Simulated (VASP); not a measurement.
# CeO2 (Fm-3m) in VASP: a series of runs

Runs on CeO2. Level: PBE. Tasks: single point.

Everything below comes from runs of VASP 6.6.1. Logs are shortened: lines on timing, memory, paths and dates and some standing lists are left out, and cuts for length are marked.

### Step 1. The cell of the first run

The structure is cubic, space group Fm-3m (No. 225). The conventional cell has a = 5.407 Å, b = 5.407 Å, c = 5.407 Å, α = 90.00°, β = 90.00°, γ = 90.00°. Within 3.1 Å of Ce (site symmetry m-3m) lie 8 O at 2.34 Å. O (site symmetry -43m) has 4 Ce at 2.34 Å and 6 O at 2.70 Å within 3.1 Å.

### Step 2. Single point, PBE, collinear spin, ferromagnetic start

Contents of INCAR:

```
SYSTEM = CeO2
  PREC = Accurate
  ENCUT = 600
  EDIFF = 1E-6
  ISMEAR = 0
  SIGMA = 0.017
  LREAL = .FALSE.
  LASPH = .TRUE.
  NELM = 200
  ALGO = Normal
  ISIF = 2
  LWAVE = .FALSE.
  LCHARG = .TRUE.
  ISPIN = 2
  MAGMOM = 1 0 0
  LORBIT = 11
  LMAXMIX = 6
  GGA = PE
  LELF = .TRUE.
  LVHAR = .TRUE.
  NBANDS = 23
  GGA_COMPAT = .FALSE.
```

Contents of KPOINTS:

```
Automatic mesh
0
G
  9 9 9
  0 0 0
```

Contents of POSCAR:

```
CeO2
1.0
    0.0000000000      2.7036500000      2.7036500000
    2.7036500000      0.0000000000      2.7036500000
    2.7036500000      2.7036500000      0.0000000000
Ce O
1 2
Direct
    0.0000000000      0.0000000000      0.0000000000
    0.7500000000      0.7500000000      0.7500000000
    0.2500000000      0.2500000000      0.2500000000
```

Potentials or basis: VASP PAW PBE potentials, release 64 (Ce, O).

Run with:

```
$ cat potpaw_PBE.64/Ce/POTCAR potpaw_PBE.64/O/POTCAR > POTCAR
$ mpirun -np 1 vasp_std > vasp.out
```

OUTCAR:

```text
SYSTEM = CeO2
   PREC = Accurate
   ENCUT = 600
   EDIFF = 1E-6
   ISMEAR = 0
   LREAL = .FALSE.
   LASPH = .TRUE.
   NELM = 200
   ISIF = 2
   ISPIN = 2
   LORBIT = 11
   GGA = PE

 ion  position               nearest neighbor table
   1  0.000  0.000  0.000-   2 2.34   2 2.34   2 2.34   2 2.34   3 2.34   3 2.34   3 2.34   3 2.34

   2  0.750  0.750  0.750-   1 2.34   1 2.34   1 2.34   1 2.34
   3  0.250  0.250  0.250-   1 2.34   1 2.34   1 2.34   1 2.34

  LATTYP: Found a face centered cubic cell.
 ALAT       =     5.4073000000

  Lattice vectors:

 A1 = (   0.0000000000,   2.7036500000,   2.7036500000)
 A2 = (   2.7036500000,   0.0000000000,   2.7036500000)
 A3 = (   2.7036500000,   2.7036500000,   0.0000000000)

Analysis of symmetry for initial positions (statically):
=====================================================================
 Subroutine PRICEL returns:
 Original cell was already a primitive cell.

 Routine SETGRP: Setting up the symmetry group for a
 face centered cubic supercell.

 Subroutine GETGRP returns: Found 48 space group operations
 (whereof 48 operations were pure point group operations)
 out of a pool of 48 trial point group operations.

The static configuration has the point symmetry O_h .

Analysis of symmetry for dynamics (positions and initial velocities):
=====================================================================
 Subroutine PRICEL returns:
 Original cell was already a primitive cell.

 Routine SETGRP: Setting up the symmetry group for a
 face centered cubic supercell.

 Subroutine GETGRP returns: Found 48 space group operations
 (whereof 48 operations were pure point group operations)
 out of a pool of 48 trial point group operations.

The dynamic configuration has the point symmetry O_h .

Analysis of structural, dynamic, and magnetic symmetry:
=====================================================================
 Subroutine PRICEL returns:
 Original cell was already a primitive cell.

 Routine SETGRP: Setting up the symmetry group for a
 face centered cubic supercell.

 Subroutine GETGRP returns: Found 48 space group operations
 (whereof 48 operations were pure point group operations)
 out of a pool of 48 trial point group operations.

The overall configuration has the point symmetry O_h .

 Subroutine INISYM returns: Found 48 space group operations
 (whereof 48 operations are pure point group operations),
 and found     1 'primitive' translations

----------------------------------------------------------------------------------------

                                     Primitive cell

  volume of cell :      39.5259

  direct lattice vectors                    reciprocal lattice vectors
     0.000000000  2.703650000  2.703650000    -0.184935180  0.184935180  0.184935180
     2.703650000  0.000000000  2.703650000     0.184935180 -0.184935180  0.184935180
     2.703650000  2.703650000  0.000000000     0.184935180  0.184935180 -0.184935180

  length of vectors
     3.823538498  3.823538498  3.823538498     0.320317128  0.320317128  0.320317128

  position of ions in fractional coordinates (direct lattice)
     0.000000000  0.000000000  0.000000000
     0.750000000  0.750000000  0.750000000
     0.250000000  0.250000000  0.250000000

  ion indices of the primitive-cell ions
   primitive index   ion index
                 1           1
                 2           2
                 3           3

----------------------------------------------------------------------------------------

 KPOINTS: Automatic mesh

Automatic generation of k-mesh.
 Grid dimensions read from file:
 generate k-points for:    9    9    9

 Generating k-lattice:

  Cartesian coordinates                     Fractional coordinates (reciprocal lattice)
    -0.020548353  0.020548353  0.020548353     0.111111111  0.000000000  0.000000000
     0.020548353 -0.020548353  0.020548353     0.000000000  0.111111111  0.000000000
     0.020548353  0.020548353 -0.020548353     0.000000000  0.000000000  0.111111111

  Length of vectors
     0.035590792  0.035590792  0.035590792

  Shift w.r.t. Gamma in fractional coordinates (k-lattice)
     0.000000000  0.000000000  0.000000000

 Subroutine IBZKPT returns following result:
 ===========================================

 Found     35 irreducible k-points:

 Following reciprocal coordinates:
            Coordinates               Weight
  0.000000  0.000000  0.000000      1.000000
  0.111111  0.000000  0.000000      8.000000
  0.222222  0.000000  0.000000      8.000000
  0.333333  0.000000  0.000000      8.000000
  0.444444  0.000000  0.000000      8.000000
  0.111111  0.111111  0.000000      6.000000
[... 16 lines left out ...]
 -0.333333  0.333333  0.000000     12.000000
  0.444444  0.444444  0.000000      6.000000
 [... further k-points ...]
   k-points           NKPTS =     35   k-points in BZ     NKDIM =     35   number of bands    NBANDS=     23
   number of dos      NEDOS =    301   number of ions     NIONS =      3
   total plane-waves  NPLWV =  32768
   dimension x,y,z NGX =    32 NGY =   32 NGZ =   32
   dimension x,y,z NGXF=    64 NGYF=   64 NGZF=   64
   ions per type =               1   2
   NGX,Y,Z   is equivalent  to a cutoff of  13.91, 13.91, 13.91 a.u.
   NGXF,Y,Z  is equivalent  to a cutoff of  27.83, 27.83, 27.83 a.u.
 SYSTEM =  CeO2
   PREC   = accura    normal or accurate (medium, high low for compatibility)
   ISTART =      0    job   : 0-new  1-cont  2-samecut
   ICHARG =      2    charge: 1-file 2-atom 10-const
   ISPIN  =      2    spin polarized calculation?
   LNONCOLLINEAR =      F non collinear calculations
   LSORBIT =      F    spin-orbit coupling
   LASPH  =      T    aspherical Exc in radial PAW
   ENCUT  =  600.0 eV  44.10 Ry    6.64 a.u.   7.64  7.64  7.64*2*pi/ulx,y,z
   NELM   =    200;   NELMIN=  2; NELMDL= -5     # of ELM steps
   EDIFF  = 0.1E-05   stopping-criterion for ELM
   LREAL  =      F    real-space projection
   EDIFFG = 0.1E-04   stopping-criterion for IOM
   NSW    =      0    number of steps for IOM
   IBRION =     -1    ionic relax: 0-MD 1-quasi-New 2-CG
   NFREE  =      0    steps in history (QN), initial steepest desc. (CG)
   ISIF   =      2    stress and relaxation
   ISYM   =      2    0-nonsym 1-usesym 2-fastsym
   POTIM  = 0.5000    time-step for ionic-motion
   TEBEG  =    0.0;   TEEND  =   0.0 temperature during run
   PSTRESS=    0.0 pullay stress
   NELECT =      24.0000    total number of electrons
   NUPDOWN=      -1.0000    fix difference up-down
   EMIN   =  10.00;   EMAX   =-10.00  energy-range for DOS
   EFERMI =   0.00;   METHOD = LEGACY
   ISMEAR =     0;   SIGMA  =   0.02  broadening in eV -4-tet -1-fermi 0-gaus
   EFERMI_NEDOS =   21; number of points for ismear=-14 and -15
   IALGO  =     38    algorithm
   IMIX   =      4    mixing-type and parameters
     AMIX     =   0.40;   BMIX     =  1.00
     AMIX_MAG =   1.60;   BMIX_MAG =  1.00
  volume/ion in A,a.u.               =      13.18        88.91
  Fermi-wavevector in a.u.,A,eV,Ry     =   1.386282  2.619692 26.147357  1.921777
  Thomas-Fermi vector in A             =   2.510612
   LORBIT       =     11    0 simple, 1 ext, 2 COOP (PROOUT), +10 PAW based schemes
   GGA     = PE    functional components
   LHFCALC =     F    Hartree Fock is set to
   AEXX    =    0.0000 exact exchange contribution
   IVDW    =     0    specifies the selected vdW correction
   LEPSILON=     F    determine dielectric tensor
   LRPA    =     F    only Hartree local field effects (RPA)
 spin polarized calculation
 Gauss-broadening in eV      SIGMA  =   0.02
  energy-cutoff  :      600.00
  volume of cell :       39.53
 maximum number of plane-waves:      1363
   NGX = 15   NGY = 15   NGZ = 15

 number of electron      23.9999997 magnetization       0.0000755

 number of electron      23.9999997 magnetization      -0.0000266

 Free energy of the ion-electron system (eV)
  ---------------------------------------------------
  ext. energy  EPLUGINS =         0.00000000
  ---------------------------------------------------
  free energy    TOTEN  =       -26.21080358 eV

  energy without entropy =      -26.21080358  energy(sigma->0) =      -26.21080358

 E-fermi :   5.4194     XC(G=0): -11.3368

 val. band max:        5.3226707620   @ k =  -0.3333   0.2222   0.0000
 cond. band min:       7.3425369882   @ k =  -0.4444   0.1111   0.0000
 fundamental gap:      2.0198662262
 Fermi energy:         5.4194390963

 spin component 1

 k-point     1 :       0.0000    0.0000    0.0000
  band No.  band energies     occupation
      1     -27.0505      1.00000
      2     -10.9735      1.00000
      3     -10.0276      1.00000
      4      -9.1927      1.00000
      5      -9.1927      1.00000
      6      -9.1927      1.00000
[... 15 lines left out ...]
     22      12.4036      0.00000
     23      17.7613      0.00000
[... 575 lines left out ...]
      1     -26.7722      1.00000
      2     -13.3955      1.00000
      3     -10.7710      1.00000
      4      -9.7879      1.00000
      5      -9.7879      1.00000
      6      -6.1219      1.00000
[... 15 lines left out ...]
     22      13.8898      0.00000
     23      16.0419      0.00000

 [... further k-points ...]

 spin component 2

 k-point     1 :       0.0000    0.0000    0.0000
  band No.  band energies     occupation
      1     -27.0505      1.00000
      2     -10.9734      1.00000
      3     -10.0275      1.00000
      4      -9.1926      1.00000
      5      -9.1926      1.00000
      6      -9.1926      1.00000
[... 15 lines left out ...]
     22      12.4035      0.00000
     23      17.7614      0.00000
[... 575 lines left out ...]
      1     -26.7722      1.00000
      2     -13.3955      1.00000
      3     -10.7710      1.00000
      4      -9.7878      1.00000
      5      -9.7878      1.00000
      6      -6.1219      1.00000
[... 15 lines left out ...]
     22      13.8899      0.00000
     23      16.0420      0.00000

 [... further k-points ...]
[... 5 lines left out ...]
  --------------------------------------------------------------------------------------
  -------------------------------------------------------------------------------------
  Total        1.4252996      1.4252996      1.4252996     -0.0000000     -0.0000000      0.0000000
  in kB       57.7743869     57.7743869     57.7743869     -0.0000000     -0.0000000      0.0000000
  external PRESSURE =      57.7743869 kB  Pullay stress =       0.0000000 kB

 VOLUME and BASIS-vectors are now :
 -----------------------------------------------------------------------------
  energy-cutoff  :      600.00
  volume of cell :       39.53
      direct lattice vectors                 reciprocal lattice vectors
     0.000000000  2.703650000  2.703650000    -0.184935180  0.184935180  0.184935180
     2.703650000  0.000000000  2.703650000     0.184935180 -0.184935180  0.184935180
     2.703650000  2.703650000  0.000000000     0.184935180  0.184935180 -0.184935180

 POSITION                                       TOTAL-FORCE (eV/Angst)
 -----------------------------------------------------------------------------------
      0.00000      0.00000      0.00000        -0.000000     -0.000000     -0.000000
      4.05548      4.05548      4.05548        -0.000000     -0.000000     -0.000000
      1.35183      1.35183      1.35183         0.000000      0.000000      0.000000
 -----------------------------------------------------------------------------------
    total drift:                                0.000000     -0.000000      0.000000

  FREE ENERGIE OF THE ION-ELECTRON SYSTEM (eV)
  ---------------------------------------------------
  free  energy   TOTEN  =       -26.2108035823 eV

  energy  without entropy=      -26.2108035823  energy(sigma->0) =      -26.21080358

 total charge

# of ion       s       p       d       f       tot
--------------------------------------------------
    1        2.024   5.809   0.898   0.965   9.696
    2        1.574   3.446   0.000   0.000   5.020
    3        1.574   3.446   0.000   0.000   5.020
--------------------------------------------------
tot          5.172  12.701   0.898   0.965  19.736

 magnetization (x)

# of ion       s       p       d       f       tot
--------------------------------------------------
    1        0.000   0.000  -0.000  -0.000   0.000
    2        0.000   0.000   0.000   0.000   0.000
    3        0.000   0.000   0.000   0.000   0.000
--------------------------------------------------
tot          0.000   0.000  -0.000  -0.000   0.000
```

Wall time 2.6 min (1 thread of Intel Xeon 8259CL, shared host); peak memory 0.25 GiB.

Results:

- Free energy: -26.2108 eV
- Pressure: 5.8 GPa
- Band gap on the k mesh: 2.02 eV, indirect (least direct gap 2.08 eV)
- Net moment: 0.00 μB per cell
- Valence electrons inside the program's atomic spheres: Ce 9.70; O 5.02

Caveat: the magnetic or orbital state may not be the lowest; spin-orbit coupling is left out, which moves the levels of the heavy elements; without U or exact exchange the f levels are misplaced, which can shift volumes. As with any semilocal functional, this PBE gap is likely too small.

(Continued in part 2 of 2.)
